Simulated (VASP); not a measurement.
A run of VASP 6.6.1 is set up as follows.

The input INCAR:

```
AGGAC = 1.0 ; AGGAX = 1.0
ALDAC = 0.0 ; ALDAX = 1.0
ALGO = Normal ; EDIFF = 1E-6
ENCUT = 520 ; GGA = B5
ISIF = 2 ; ISMEAR = -1
IVDW = 13 ; LASPH = T
LCHARG = F ; LREAL = F
LWAVE = F ; NBANDS = 26
NELM = 80 ; PREC = Accurate
SIGMA = 0.05 ; VDW_A1 = 0.44488865
VDW_A2 = 4.0933009 ; VDW_S6 = 1.0
VDW_S8 = 2.34076671
```

Contents of KPOINTS:

```
k-points
0
Gamma
  7 7 4
```

Contents of POSCAR:

```
CdS
1.0
    4.1642504719      0.0000000000      0.0000000000
   -2.0821252360      3.6063466964      0.0000000000
    0.0000000000      0.0000000000      6.8053490525
Cd S
2 2
Direct
    0.6666666667      0.3333333333      0.4999598240
    0.3333333333      0.6666666667     -0.0000401760
    0.6666666667      0.3333333333      0.8750401760
    0.3333333333      0.6666666667      0.3750401760
```

Potentials or basis: VASP PAW PBE potentials, release 64 (Cd, S).

The run is started by

```console
$ cat potpaw_PBE.64/Cd/POTCAR potpaw_PBE.64/S/POTCAR > POTCAR
$ mpirun -np 1 vasp_std > vasp.out
```

Problem. Predict the band gap on the k mesh.

Solution. 1.11 eV.

Problem. Predict the largest force.

Solution. 0.003 eV/Å.

Problem. Predict the pressure.

Solution. 0.4 GPa.

Problem. What does it give for the dispersion energy per atom?

Solution. -0.568 eV.

Forces on the atoms (eV/Å):
```
Cd   0.000  0.000 -0.003
Cd   0.000  0.000 -0.003
S    0.000  0.000  0.003
S    0.000  0.000  0.003
```

Caveat: the PAW data sets were made with another functional, which shifts forces and pressure a little.

**The experiment to reproduce.**

From “Isotope dependence of band-gap energy”, 2008, arxiv:0807.2152, for a bulk crystal of CdS: band gap 2.5809 ± 0.0002 eV.

Against the measured gap of CdS, 2.5809 eV (quoted in “Isotope dependence of band-gap energy”, 2008, arxiv:0807.2152), the calculated 1.11 eV is off by -1.47 eV. So large a miss can be the level of theory's own, or it may mean another phase, state or a wrong row. Spin-orbit coupling on Cd is left out. The value is that of BLYP+D4, without temperature or zero-point motion. Semilocal functionals fall short of measured gaps as a rule.

The BLYP+D4 single point behind this (4 atoms in its input) took 1.8 min (wall time) on one MPI rank of Intel Xeon 8259CL. The host was shared, so the time is rough.
